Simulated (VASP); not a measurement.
# Ba3Sn (Pm-3m) in VASP: a series of runs

Ba3Sn is run at these levels: PBEsol; tasks: single point.

All numbers are computed with VASP 6.6.1; they aren't measurements. Logs are shortened: lines on timing, memory, paths and dates and some standing lists are left out, and cuts for length are marked.

### 1 The cell of the first run

The structure is cubic, space group Pm-3m (No. 221). Conventional cell: a = 5.398 Å, b = 5.398 Å, c = 5.398 Å, α = 90.00°, β = 90.00°, γ = 90.00°. Ba (site symmetry 4/mmm) has 8 Ba at 3.82 Å and 4 Sn at 3.82 Å within 5.0 Å. Sn (site symmetry m-3m) has 12 Ba at 3.82 Å within 5.0 Å.

### 2 Single point, PBEsol (Mg replaced by Ba, lengths x 1.237, strained)

Input file INCAR:

```
PREC = Accurate
ENCUT = 520
EDIFF = 1E-7
ISMEAR = 0
SIGMA = 0.1
LREAL = F
LASPH = T
NELM = 100
ALGO = Fast
ISIF = 2
LWAVE = F
LCHARG = F
GGA = PS
NBANDS = 30
```

Input file KPOINTS:

```
regular mesh
0
Gamma
  8 8 8
```

Input file POSCAR:

```
Ba3Sn
1.0
    5.3975640940      0.0000000000      0.0000000000
    0.0000000000      5.3975640940      0.0000000000
    0.0000000000      0.0000000000      5.3975640940
Ba Sn
3 1
Direct
    0.5000000000      0.5000000000      0.0000000000
    0.5000000000      0.0000000000      0.5000000000
    0.0000000000      0.5000000000      0.5000000000
    0.0000000000      0.0000000000      0.0000000000
```

Potentials or basis: VASP PAW PBE potentials, release 64 (Ba_sv, Sn_d).

Run with:

```console
$ cat potpaw_PBE.64/Ba_sv/POTCAR potpaw_PBE.64/Sn_d/POTCAR > POTCAR
$ mpirun -np 1 vasp_std > vasp.out
```

OUTCAR:

```text
PREC = Accurate
   ENCUT = 520
   EDIFF = 1E-7
   ISMEAR = 0
   LREAL = F
   LASPH = T
   NELM = 100
   ISIF = 2
   GGA = PS

 ion  position               nearest neighbor table
   1  0.500  0.500  0.000-   2 3.82   3 3.82   4 3.82   2 3.82   3 3.82   2 3.82   4 3.82   2 3.82
                             3 3.82   4 3.82   3 3.82   4 3.82
   2  0.500  0.000  0.500-   1 3.82   3 3.82   4 3.82   1 3.82   4 3.82   1 3.82   3 3.82   1 3.82
                             3 3.82   4 3.82   4 3.82   3 3.82
   3  0.000  0.500  0.500-   1 3.82   2 3.82   4 3.82   1 3.82   4 3.82   2 3.82   4 3.82   4 3.82
                             1 3.82   2 3.82   1 3.82   2 3.82
   4  0.000  0.000  0.000-   1 3.82   2 3.82   3 3.82   2 3.82   3 3.82   1 3.82   3 3.82   3 3.82
                             1 3.82   2 3.82   2 3.82   1 3.82

  LATTYP: Found a simple cubic cell.
 ALAT       =     5.3975640940

  Lattice vectors:

 A1 = (   5.3975640940,   0.0000000000,   0.0000000000)
 A2 = (   0.0000000000,   5.3975640940,   0.0000000000)
 A3 = (   0.0000000000,   0.0000000000,   5.3975640940)

Analysis of symmetry for initial positions (statically):
=====================================================================
 Subroutine PRICEL returns:
 Original cell was already a primitive cell.

 Routine SETGRP: Setting up the symmetry group for a
 simple cubic supercell.

 Subroutine GETGRP returns: Found 48 space group operations
 (whereof 48 operations were pure point group operations)
 out of a pool of 48 trial point group operations.

The static configuration has the point symmetry O_h .

Analysis of symmetry for dynamics (positions and initial velocities):
=====================================================================
 Subroutine PRICEL returns:
 Original cell was already a primitive cell.

 Routine SETGRP: Setting up the symmetry group for a
 simple cubic supercell.

 Subroutine GETGRP returns: Found 48 space group operations
 (whereof 48 operations were pure point group operations)
 out of a pool of 48 trial point group operations.

The dynamic configuration has the point symmetry O_h .

 Subroutine INISYM returns: Found 48 space group operations
 (whereof 48 operations are pure point group operations),
 and found     1 'primitive' translations

----------------------------------------------------------------------------------------

                                     Primitive cell

  volume of cell :     157.2510

  direct lattice vectors                    reciprocal lattice vectors
     5.397564094  0.000000000  0.000000000     0.185268759  0.000000000  0.000000000
     0.000000000  5.397564094  0.000000000     0.000000000  0.185268759  0.000000000
     0.000000000  0.000000000  5.397564094     0.000000000  0.000000000  0.185268759

  length of vectors
     5.397564094  5.397564094  5.397564094     0.185268759  0.185268759  0.185268759

  position of ions in fractional coordinates (direct lattice)
     0.500000000  0.500000000  0.000000000
     0.500000000  0.000000000  0.500000000
     0.000000000  0.500000000  0.500000000
     0.000000000  0.000000000  0.000000000

  ion indices of the primitive-cell ions
   primitive index   ion index
                 1           1
                 2           2
                 3           3
                 4           4

----------------------------------------------------------------------------------------

 KPOINTS: regular mesh

Automatic generation of k-mesh.
 Grid dimensions read from file:
 generate k-points for:    8    8    8

 Generating k-lattice:

  Cartesian coordinates                     Fractional coordinates (reciprocal lattice)
     0.023158595  0.000000000  0.000000000     0.125000000  0.000000000  0.000000000
     0.000000000  0.023158595  0.000000000     0.000000000  0.125000000  0.000000000
     0.000000000  0.000000000  0.023158595     0.000000000  0.000000000  0.125000000

  Length of vectors
     0.023158595  0.023158595  0.023158595

  Shift w.r.t. Gamma in fractional coordinates (k-lattice)
     0.000000000  0.000000000  0.000000000

 Subroutine IBZKPT returns following result:
 ===========================================

 Found     35 irreducible k-points:

 Following reciprocal coordinates:
            Coordinates               Weight
  0.000000  0.000000  0.000000      1.000000
  0.125000  0.000000  0.000000      6.000000
  0.250000  0.000000  0.000000      6.000000
  0.375000  0.000000  0.000000      6.000000
  0.500000  0.000000  0.000000      3.000000
  0.125000  0.125000  0.000000     12.000000
[... 16 lines left out ...]
  0.375000  0.375000  0.125000     24.000000
  0.500000  0.375000  0.125000     24.000000
 [... further k-points ...]
   k-points           NKPTS =     35   k-points in BZ     NKDIM =     35   number of bands    NBANDS=     30
   number of dos      NEDOS =    301   number of ions     NIONS =      4
   total plane-waves  NPLWV =  64000
   dimension x,y,z NGX =    40 NGY =   40 NGZ =   40
   dimension x,y,z NGXF=    80 NGYF=   80 NGZF=   80
   ions per type =               3   1
   NGX,Y,Z   is equivalent  to a cutoff of  12.32, 12.32, 12.32 a.u.
   NGXF,Y,Z  is equivalent  to a cutoff of  24.64, 24.64, 24.64 a.u.
 SYSTEM =  unknown system
   PREC   = accura    normal or accurate (medium, high low for compatibility)
   ISTART =      0    job   : 0-new  1-cont  2-samecut
   ICHARG =      2    charge: 1-file 2-atom 10-const
   ISPIN  =      1    spin polarized calculation?
   LNONCOLLINEAR =      F non collinear calculations
   LSORBIT =      F    spin-orbit coupling
   LASPH  =      T    aspherical Exc in radial PAW
   ENCUT  =  520.0 eV  38.22 Ry    6.18 a.u.  10.04 10.04 10.04*2*pi/ulx,y,z
   NELM   =    100;   NELMIN=  2; NELMDL= -5     # of ELM steps
   EDIFF  = 0.1E-06   stopping-criterion for ELM
   LREAL  =      F    real-space projection
   EDIFFG = 0.1E-05   stopping-criterion for IOM
   NSW    =      0    number of steps for IOM
   IBRION =     -1    ionic relax: 0-MD 1-quasi-New 2-CG
   NFREE  =      0    steps in history (QN), initial steepest desc. (CG)
   ISIF   =      2    stress and relaxation
   ISYM   =      2    0-nonsym 1-usesym 2-fastsym
   POTIM  = 0.5000    time-step for ionic-motion
   TEBEG  =    0.0;   TEEND  =   0.0 temperature during run
   PSTRESS=    0.0 pullay stress
   NELECT =      44.0000    total number of electrons
   NUPDOWN=      -1.0000    fix difference up-down
   EMIN   =  10.00;   EMAX   =-10.00  energy-range for DOS
   EFERMI =   0.00;   METHOD = LEGACY
   ISMEAR =     0;   SIGMA  =   0.10  broadening in eV -4-tet -1-fermi 0-gaus
   EFERMI_NEDOS =   21; number of points for ismear=-14 and -15
   IALGO  =     68    algorithm
   IMIX   =      4    mixing-type and parameters
     AMIX     =   0.40;   BMIX     =  1.00
     AMIX_MAG =   1.60;   BMIX_MAG =  1.00
  volume/ion in A,a.u.               =      39.31       265.30
  Fermi-wavevector in a.u.,A,eV,Ry     =   1.070766  2.023454 15.599622  1.146540
  Thomas-Fermi vector in A             =   2.206486
   LORBIT       =      0    0 simple, 1 ext, 2 COOP (PROOUT), +10 PAW based schemes
   GGA     = PS    functional components
   LHFCALC =     F    Hartree Fock is set to
   AEXX    =    0.0000 exact exchange contribution
   IVDW    =     0    specifies the selected vdW correction
   LEPSILON=     F    determine dielectric tensor
   LRPA    =     F    only Hartree local field effects (RPA)
 non-spin polarized calculation
 RMM-DIIS sequential band-by-band and
 Gauss-broadening in eV      SIGMA  =   0.10
  energy-cutoff  :      520.00
  volume of cell :      157.25
 maximum number of plane-waves:      4260
   NGX = 21   NGY = 21   NGZ = 21

 number of electron      44.0000005 magnetization

 Free energy of the ion-electron system (eV)
  ---------------------------------------------------
  ext. energy  EPLUGINS =         0.00000000
  ---------------------------------------------------
  free energy    TOTEN  =       -12.20157098 eV

  energy without entropy =      -12.18793888  energy(sigma->0) =      -12.19475493

 E-fermi :   3.6982     XC(G=0):  -9.1000

 val. band max:        3.6794805384   @ k =   0.5000   0.3750   0.2500
 cond. band min:       3.7163385085   @ k =   0.2500   0.0000   0.0000
 fundamental gap:      0.0368579701
 Fermi energy:         3.6981634439

 k-point     1 :       0.0000    0.0000    0.0000
  band No.  band energies     occupation
      1     -24.8555      2.00000
      2     -24.5854      2.00000
      3     -24.5854      2.00000
      4     -16.6518      2.00000
      5     -16.6518      2.00000
      6     -16.6518      2.00000
[... 22 lines left out ...]
     29       7.1272      0.00000
     30       7.1272      0.00000

 k-point     2 :       0.1250    0.0000    0.0000
  band No.  band energies     occupation
      1     -24.8466      2.00000
      2     -24.5947      2.00000
      3     -24.5853      2.00000
      4     -16.6520      2.00000
      5     -16.6520      2.00000
      6     -16.6518      2.00000
[... 22 lines left out ...]
     29       6.9136      0.00000
     30       7.3473      0.00000

 k-point     3 :       0.2500    0.0000    0.0000
  band No.  band energies     occupation
      1     -24.8217      2.00000
      2     -24.6204      2.00000
      3     -24.5848      2.00000
      4     -16.6524      2.00000
      5     -16.6524      2.00000
      6     -16.6518      2.00000
[... 22 lines left out ...]
     29       6.8310      0.00000
     30       7.7589      0.00000

 k-point     4 :       0.3750    0.0000    0.0000
  band No.  band energies     occupation
      1     -24.7877      2.00000
      2     -24.6551      2.00000
      3     -24.5844      2.00000
      4     -16.6528      2.00000
      5     -16.6528      2.00000
      6     -16.6518      2.00000
[... 616 lines left out ...]
     29       6.8038      0.00000
     30       7.0168      0.00000

 k-point    23 :       0.3750    0.3750    0.1250
  band No.  band energies     occupation
      1     -24.7277      2.00000
      2     -24.6618      2.00000
      3     -24.6358      2.00000
      4     -16.6526      2.00000
      5     -16.6526      2.00000
      6     -16.6518      2.00000
[... 22 lines left out ...]
     29       6.7536      0.00000
     30       6.7803      0.00000

 k-point    24 :       0.5000    0.3750    0.1250
  band No.  band energies     occupation
      1     -24.7073      2.00000
      2     -24.6750      2.00000
      3     -24.6428      2.00000
      4     -16.6527      2.00000
      5     -16.6526      2.00000
      6     -16.6517      2.00000
[... 22 lines left out ...]
     29       6.7228      0.00000
     30       6.8896      0.00000

 [... further k-points ...]
[... 5 lines left out ...]
  --------------------------------------------------------------------------------------
  -------------------------------------------------------------------------------------
  Total        0.8685920      0.8685920      0.8685920      0.0000000     -0.0000000     -0.0000000
  in kB        8.8497908      8.8497908      8.8497908      0.0000000     -0.0000000     -0.0000000
  external PRESSURE =       8.8497908 kB  Pullay stress =       0.0000000 kB

 VOLUME and BASIS-vectors are now :
 -----------------------------------------------------------------------------
  energy-cutoff  :      520.00
  volume of cell :      157.25
      direct lattice vectors                 reciprocal lattice vectors
     5.397564094  0.000000000  0.000000000     0.185268759  0.000000000  0.000000000
     0.000000000  5.397564094  0.000000000     0.000000000  0.185268759  0.000000000
     0.000000000  0.000000000  5.397564094     0.000000000  0.000000000  0.185268759

 POSITION                                       TOTAL-FORCE (eV/Angst)
 -----------------------------------------------------------------------------------
      2.69878      2.69878      0.00000         0.000000      0.000000      0.000000
      2.69878      0.00000      2.69878         0.000000      0.000000      0.000000
      0.00000      2.69878      2.69878         0.000000      0.000000      0.000000
      0.00000      0.00000      0.00000         0.000000      0.000000      0.000000
 -----------------------------------------------------------------------------------
    total drift:                                0.000000     -0.000000     -0.000000

  FREE ENERGIE OF THE ION-ELECTRON SYSTEM (eV)
  ---------------------------------------------------
  free  energy   TOTEN  =       -12.2015709754 eV

  energy  without entropy=      -12.1879388809  energy(sigma->0) =      -12.19475493
```

Run time: 5.7 min. Hardware: 1 thread of AMD EPYC 9R45 (Zen 5), shared host; peak memory 0.31 GiB.

What came out:

| Property | Result |
| --- | --- |
| Free energy | -12.2016 eV |
| Pressure | 0.9 GPa |
| Band gap on the k mesh | zero (bands 22 and 23 overlap by 0.94 eV) |

Levels at points of the mesh, in eV from the Fermi level:
```csv
k point,band 18,band 19,band 20,band 21,band 22,band 23,band 24,band 25,band 26,band 27
"(0.00, 0.00, 0.00)",-6.78,-2.07,-0.39,-0.39,-0.17,-0.17,-0.17,0.38,0.38,0.38
"(0.50, 0.00, 0.00)",-6.20,-2.37,-0.79,-0.79,-0.70,0.27,1.11,2.05,2.11,2.11
"(0.50, 0.50, 0.00)",-6.13,-1.47,-1.47,-1.35,0.70,0.70,0.74,1.24,2.11,2.11
"(0.50, 0.50, 0.50)",-6.51,-0.59,-0.59,-0.59,-0.25,-0.25,-0.25,2.03,2.03,2.03
```

Caveat: the cell differs from its parent crystal (Mg replaced by Ba, lengths x 1.237, strained); the PAW data sets were made with another functional, which shifts forces and pressure a little; spin-orbit coupling is left out, which moves the levels of the heavy elements.

### 3 Single point, PBEsol (Mg replaced by Ba, lengths x 1.237, strained)

Input file INCAR:

```
PREC = Accurate
ENCUT = 520
EDIFF = 1E-6
ISMEAR = 0
SIGMA = 0.1
LREAL = False
LASPH = True
NELM = 100
ALGO = Fast
ISIF = 2
LWAVE = False
LCHARG = False
GGA = PS
NBANDS = 30
```

Input file KPOINTS:

```
Automatic mesh
0
Gamma
  4 4 4
```

POSCAR is that of step 2.

Potentials or basis: VASP PAW PBE potentials, release 64 (Ba_sv, Sn_d).

Run with:

```console
$ cat potpaw_PBE.64/Ba_sv/POTCAR potpaw_PBE.64/Sn_d/POTCAR > POTCAR
$ mpirun -np 1 vasp_std > vasp.out
```

Run time: 73 s. Hardware: 1 thread of AMD EPYC 9R45 (Zen 5), shared host; peak memory 0.22 GiB.

It converged, with:

```yaml
Free_energy: -12.2091 eV
Pressure: 1.0 GPa
Band_gap_on_the_k_mesh: zero (bands 22 and 23 overlap by 0.99 eV)
```

Levels at points of the mesh, in eV from the Fermi level:
| k point | band 20 | band 21 | band 22 | band 23 | band 24 | band 25 |
| --- | --- | --- | --- | --- | --- | --- |
| (0.00, 0.00, 0.00) | -0.37 | -0.37 | -0.13 | -0.13 | -0.13 | 0.38 |
| (0.50, 0.00, 0.00) | -0.78 | -0.78 | -0.62 | 0.32 | 1.13 | 2.07 |
| (0.50, 0.50, 0.00) | -1.46 | -1.34 | 0.74 | 0.74 | 0.82 | 1.28 |
| (0.50, 0.50, 0.50) | -0.55 | -0.55 | -0.25 | -0.25 | -0.25 | 2.06 |

Caveat: the cell differs from its parent crystal (Mg replaced by Ba, lengths x 1.237, strained); the PAW data sets were made with another functional, which shifts forces and pressure a little; spin-orbit coupling is left out, which moves the levels of the heavy elements.

The gap in the log of VASP goes by the Fermi energy; the results here count the filled bands.